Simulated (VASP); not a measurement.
# PbF4 (I4/mmm) in VASP: single point with PBEsol

Aim: the single point of PbF4 with PBEsol.

Program: VASP 6.6.1. These are calculated values, not measurements. Logs are shortened: lines on timing, memory, paths and dates and some standing lists are left out, and cuts for length are marked.

## 1. The cell of the first run

The structure is tetragonal, space group I4/mmm (No. 139). The conventional cell has a = 4.317 Å, b = 4.317 Å, c = 8.314 Å, α = 90.00°, β = 90.00°, γ = 90.00°. Within 2.6 Å of Pb (site symmetry 4/mmm) lie 6 F at 1.97 to 2.16 Å. Within 2.6 Å of F (site symmetry 4mm) lie 1 Pb at 1.97 Å. Within 3.1 Å of F (site symmetry mmm) lie 2 Pb at 2.16 Å and 12 F at 2.92 to 3.07 Å.

## 2. Single point, PBEsol

INCAR

```
PREC     = Accurate       # precision mode
ENCUT    = 520            # plane-wave cutoff, eV
EDIFF    = 1E-7           # SCF threshold, eV
ISMEAR   = -1             # smearing method
SIGMA    = 0.01           # smearing width, eV
LREAL    = False          # projectors in reciprocal space
LASPH    = True           # aspherical terms in the spheres
NELM     = 100            # most SCF steps
ALGO     = Normal         # electronic algorithm
ISIF     = 2              # what is computed and relaxed
LWAVE    = False          # write WAVECAR
LCHARG   = False          # write CHGCAR
GGA      = PS             # functional
NBANDS   = 29             # bands
```

KPOINTS

```
regular mesh
0
Gamma
  9 9 9
```

POSCAR

```
PbF4
1.0
   -2.1583909516      2.1583909516      4.1569242657
    2.1583909516     -2.1583909516      4.1569242657
    2.1583909516      2.1583909516     -4.1569242657
Pb F
1 4
Direct
    0.0000000000      0.0000000000      0.0000000000
    0.7627197311      0.7627197311      0.0000000000
    0.5000000000      0.0000000000      0.5000000000
    0.0000000000      0.5000000000      0.5000000000
    0.2372802689      0.2372802689      0.0000000000
```

Potentials or basis: VASP PAW PBE potentials, release 64 (Pb_d, F).

Command:

```bash
> cat potpaw_PBE.64/Pb_d/POTCAR potpaw_PBE.64/F/POTCAR > POTCAR
> mpirun -np 1 vasp_std > vasp.out
```

OUTCAR:

```text
PREC = Accurate
   ENCUT = 520
   EDIFF = 1E-7
   ISMEAR = -1
   LREAL = False
   LASPH = True
   NELM = 100
   ISIF = 2
   GGA = PS

 ion  position               nearest neighbor table
   1  0.000  0.000  0.000-   2 1.97   5 1.97   4 2.16   3 2.16   4 2.16   3 2.16
   2  0.763  0.763  0.000-   1 1.97
   3  0.500  0.000  0.500-   1 2.16   1 2.16
   4  0.000  0.500  0.500-   1 2.16   1 2.16
   5  0.237  0.237  0.000-   1 1.97

  LATTYP: Found a body centered tetragonal cell.
 ALAT       =     4.3167819032
 C/A-ratio  =     1.9259366625

  Lattice vectors:

 A1 = (  -2.1583909516,   2.1583909516,   4.1569242657)
 A2 = (   2.1583909516,  -2.1583909516,   4.1569242657)
 A3 = (   2.1583909516,   2.1583909516,  -4.1569242657)

Analysis of symmetry for initial positions (statically):
=====================================================================
 Subroutine PRICEL returns:
 Original cell was already a primitive cell.

 Routine SETGRP: Setting up the symmetry group for a
 body centered tetragonal supercell.

 Subroutine GETGRP returns: Found 16 space group operations
 (whereof 16 operations were pure point group operations)
 out of a pool of 16 trial point group operations.

The static configuration has the point symmetry D_4h.

Analysis of symmetry for dynamics (positions and initial velocities):
=====================================================================
 Subroutine PRICEL returns:
 Original cell was already a primitive cell.

 Routine SETGRP: Setting up the symmetry group for a
 body centered tetragonal supercell.

 Subroutine GETGRP returns: Found 16 space group operations
 (whereof 16 operations were pure point group operations)
 out of a pool of 16 trial point group operations.

The dynamic configuration has the point symmetry D_4h.

 Subroutine INISYM returns: Found 16 space group operations
 (whereof 16 operations are pure point group operations),
 and found     1 'primitive' translations

----------------------------------------------------------------------------------------

                                     Primitive cell

  volume of cell :      77.4626

  direct lattice vectors                    reciprocal lattice vectors
    -2.158390952  2.158390952  4.156924266     0.000000000  0.231654047  0.120281239
     2.158390952 -2.158390952  4.156924266     0.231654047  0.000000000  0.120281239
     2.158390952  2.158390952 -4.156924266     0.231654047  0.231654047  0.000000000

  length of vectors
     5.157259190  5.157259190  5.157259190     0.261019490  0.261019490  0.327608296

  position of ions in fractional coordinates (direct lattice)
     0.000000000  0.000000000  0.000000000
     0.762719731  0.762719731  0.000000000
     0.500000000  0.000000000  0.500000000
     0.000000000  0.500000000  0.500000000
     0.237280269  0.237280269  0.000000000

  ion indices of the primitive-cell ions
   primitive index   ion index
                 1           1
                 2           2
                 3           3
                 4           4
                 5           5

----------------------------------------------------------------------------------------

 KPOINTS: regular mesh

Automatic generation of k-mesh.
 Grid dimensions read from file:
 generate k-points for:    9    9    9

 Generating k-lattice:

  Cartesian coordinates                     Fractional coordinates (reciprocal lattice)
     0.000000000  0.025739339  0.013364582     0.111111111  0.000000000  0.000000000
     0.025739339  0.000000000  0.013364582     0.000000000  0.111111111  0.000000000
     0.025739339  0.025739339  0.000000000     0.000000000  0.000000000  0.111111111

  Length of vectors
     0.029002166  0.029002166  0.036400922

  Shift w.r.t. Gamma in fractional coordinates (k-lattice)
     0.000000000  0.000000000  0.000000000

 Subroutine IBZKPT returns following result:
 ===========================================

 Found     75 irreducible k-points:

 Following reciprocal coordinates:
            Coordinates               Weight
  0.000000  0.000000  0.000000      1.000000
  0.111111  0.000000  0.000000      8.000000
  0.222222  0.000000  0.000000      8.000000
  0.333333  0.000000 -0.000000      8.000000
  0.444444  0.000000  0.000000      8.000000
  0.111111  0.111111  0.000000      8.000000
[... 16 lines left out ...]
 -0.333333  0.333333  0.000000      4.000000
  0.444444  0.444444 -0.000000      8.000000
 [... further k-points ...]
   k-points           NKPTS =     75   k-points in BZ     NKDIM =     75   number of bands    NBANDS=     29
   number of dos      NEDOS =    301   number of ions     NIONS =      5
   total plane-waves  NPLWV =  64000
   dimension x,y,z NGX =    40 NGY =   40 NGZ =   40
   dimension x,y,z NGXF=    80 NGYF=   80 NGZF=   80
   ions per type =               1   4
   NGX,Y,Z   is equivalent  to a cutoff of  12.89, 12.89, 12.89 a.u.
   NGXF,Y,Z  is equivalent  to a cutoff of  25.79, 25.79, 25.79 a.u.
 SYSTEM =  unknown system
   PREC   = accura    normal or accurate (medium, high low for compatibility)
   ISTART =      0    job   : 0-new  1-cont  2-samecut
   ICHARG =      2    charge: 1-file 2-atom 10-const
   ISPIN  =      1    spin polarized calculation?
   LNONCOLLINEAR =      F non collinear calculations
   LSORBIT =      F    spin-orbit coupling
   LASPH  =      T    aspherical Exc in radial PAW
   ENCUT  =  520.0 eV  38.22 Ry    6.18 a.u.   9.59  9.59  9.59*2*pi/ulx,y,z
   NELM   =    100;   NELMIN=  2; NELMDL= -5     # of ELM steps
   EDIFF  = 0.1E-06   stopping-criterion for ELM
   LREAL  =      F    real-space projection
   EDIFFG = 0.1E-05   stopping-criterion for IOM
   NSW    =      0    number of steps for IOM
   IBRION =     -1    ionic relax: 0-MD 1-quasi-New 2-CG
   NFREE  =      0    steps in history (QN), initial steepest desc. (CG)
   ISIF   =      2    stress and relaxation
   ISYM   =      2    0-nonsym 1-usesym 2-fastsym
   POTIM  = 0.5000    time-step for ionic-motion
   TEBEG  =    0.0;   TEEND  =   0.0 temperature during run
   PSTRESS=    0.0 pullay stress
   NELECT =      42.0000    total number of electrons
   NUPDOWN=      -1.0000    fix difference up-down
   EMIN   =  10.00;   EMAX   =-10.00  energy-range for DOS
   EFERMI =   0.00;   METHOD = LEGACY
   ISMEAR =    -1;   SIGMA  =   0.01  broadening in eV -4-tet -1-fermi 0-gaus
   EFERMI_NEDOS =   21; number of points for ismear=-14 and -15
   IALGO  =     38    algorithm
   IMIX   =      4    mixing-type and parameters
     AMIX     =   0.40;   BMIX     =  1.00
     AMIX_MAG =   1.60;   BMIX_MAG =  1.00
  volume/ion in A,a.u.               =      15.49       104.55
  Fermi-wavevector in a.u.,A,eV,Ry     =   1.334936  2.522663 24.246323  1.782054
  Thomas-Fermi vector in A             =   2.463679
   LORBIT       =      0    0 simple, 1 ext, 2 COOP (PROOUT), +10 PAW based schemes
   GGA     = PS    functional components
   LHFCALC =     F    Hartree Fock is set to
   AEXX    =    0.0000 exact exchange contribution
   IVDW    =     0    specifies the selected vdW correction
   LEPSILON=     F    determine dielectric tensor
   LRPA    =     F    only Hartree local field effects (RPA)
 non-spin polarized calculation
  energy-cutoff  :      520.00
  volume of cell :       77.46
 maximum number of plane-waves:      2110
   NGX = 19   NGY = 19   NGZ = 19

 number of electron      41.9999990 magnetization

 Free energy of the ion-electron system (eV)
  ---------------------------------------------------
  ext. energy  EPLUGINS =         0.00000000
  ---------------------------------------------------
  free energy    TOTEN  =       -20.93281276 eV

  energy without entropy =      -20.93281276  energy(sigma->0) =      -20.93281276

 E-fermi :  -1.5367     XC(G=0):  -9.1981

 val. band max:       -1.7501439601   @ k =   0.4444   0.4444  -0.0000
 cond. band min:       0.3231569687   @ k =   0.0000   0.0000   0.0000
 fundamental gap:      2.0733009287
 Fermi energy:        -1.5366537223

 k-point     1 :       0.0000    0.0000    0.0000
  band No.  band energies     occupation
      1     -22.4650      2.00000
      2     -22.2126      2.00000
      3     -22.0983      2.00000
      4     -21.4005      2.00000
      5     -15.6708      2.00000
      6     -15.6708      2.00000
[... 21 lines left out ...]
     28      13.8865      0.00000
     29      14.7605      0.00000

 k-point     2 :       0.1111    0.0000    0.0000
  band No.  band energies     occupation
      1     -22.4396      2.00000
      2     -22.1981      2.00000
      3     -22.0924      2.00000
      4     -21.4099      2.00000
      5     -15.6739      2.00000
      6     -15.6724      2.00000
[... 21 lines left out ...]
     28      13.6654      0.00000
     29      14.7955      0.00000

 k-point     3 :       0.2222    0.0000    0.0000
  band No.  band energies     occupation
      1     -22.3820      2.00000
      2     -22.1604      2.00000
      3     -22.0670      2.00000
      4     -21.4345      2.00000
      5     -15.6818      2.00000
      6     -15.6810      2.00000
[... 21 lines left out ...]
     28      13.6389      0.00000
     29      14.6940      0.00000

 k-point     4 :       0.3333    0.0000   -0.0000
  band No.  band energies     occupation
      1     -22.3316      2.00000
      2     -22.1194      2.00000
      3     -22.0125      2.00000
      4     -21.4640      2.00000
      5     -15.6915      2.00000
      6     -15.6908      2.00000
[... 597 lines left out ...]
     28      13.1958      0.00000
     29      14.0317      0.00000

 k-point    23 :      -0.3333    0.3333    0.0000
  band No.  band energies     occupation
      1     -22.1819      2.00000
      2     -22.0141      2.00000
      3     -22.0055      2.00000
      4     -21.4682      2.00000
      5     -15.8629      2.00000
      6     -15.7142      2.00000
[... 21 lines left out ...]
     28      13.0346      0.00000
     29      13.9044      0.00000

 k-point    24 :       0.4444    0.4444   -0.0000
  band No.  band energies     occupation
      1     -22.1033      2.00000
      2     -21.9548      2.00000
      3     -21.9545      2.00000
      4     -21.4935      2.00000
      5     -16.1118      2.00000
      6     -15.7283      2.00000
[... 21 lines left out ...]
     28      13.7348      0.00000
     29      13.8726      0.00000

 [... further k-points ...]

------------------------ aborting loop because EDIFF is reached ----------------------------------------

  FORCE on cell =-STRESS in cart. coord.  units (eV):
  Direction    XX          YY          ZZ          XY          YZ          ZX
  --------------------------------------------------------------------------------------
  -------------------------------------------------------------------------------------
  Total       -0.0527914     -0.0527914      0.3122434      0.0000000      0.0000000      0.0000000
  in kB       -1.0918954     -1.0918954      6.4581997      0.0000000      0.0000000      0.0000000
  external PRESSURE =       1.4248030 kB  Pullay stress =       0.0000000 kB

 VOLUME and BASIS-vectors are now :
 -----------------------------------------------------------------------------
  energy-cutoff  :      520.00
  volume of cell :       77.46
      direct lattice vectors                 reciprocal lattice vectors
    -2.158390952  2.158390952  4.156924266     0.000000000  0.231654047  0.120281239
     2.158390952 -2.158390952  4.156924266     0.231654047  0.000000000  0.120281239
     2.158390952  2.158390952 -4.156924266     0.231654047  0.231654047  0.000000000

 POSITION                                       TOTAL-FORCE (eV/Angst)
 -----------------------------------------------------------------------------------
      0.00000      0.00000      0.00000         0.000000      0.000000     -0.000000
      0.00000      0.00000      6.34114        -0.000000     -0.000000     -0.125066
      0.00000      2.15839      0.00000         0.000000      0.000000      0.000000
      2.15839      0.00000      0.00000         0.000000      0.000000      0.000000
      0.00000      0.00000      1.97271        -0.000000     -0.000000      0.125066
 -----------------------------------------------------------------------------------
    total drift:                               -0.000000     -0.000000      0.000000

  FREE ENERGIE OF THE ION-ELECTRON SYSTEM (eV)
  ---------------------------------------------------
  free  energy   TOTEN  =       -20.9328127586 eV

  energy  without entropy=      -20.9328127586  energy(sigma->0) =      -20.93281276
```

Wall time 1.8 min (1 thread of AMD EPYC 9R45 (Zen 5), shared host); peak memory 0.29 GiB.

Results:

```
Free energy            : -20.9328 eV
Pressure               : 0.1 GPa
Largest force          : 0.125 eV/Å
Band gap on the k mesh : 2.07 eV (least direct gap 2.31 eV)
```

Forces in eV/Å, atoms in the order of the input:
```
Pb   0.000  0.000  0.000
F    0.000  0.000 -0.125
F    0.000  0.000  0.000
F    0.000  0.000  0.000
F    0.000  0.000  0.125
```

Caveat: the PAW data sets were made with another functional, which shifts forces and pressure a little; spin-orbit coupling is left out, which moves the levels of the heavy elements. A k mesh can miss the band edges.
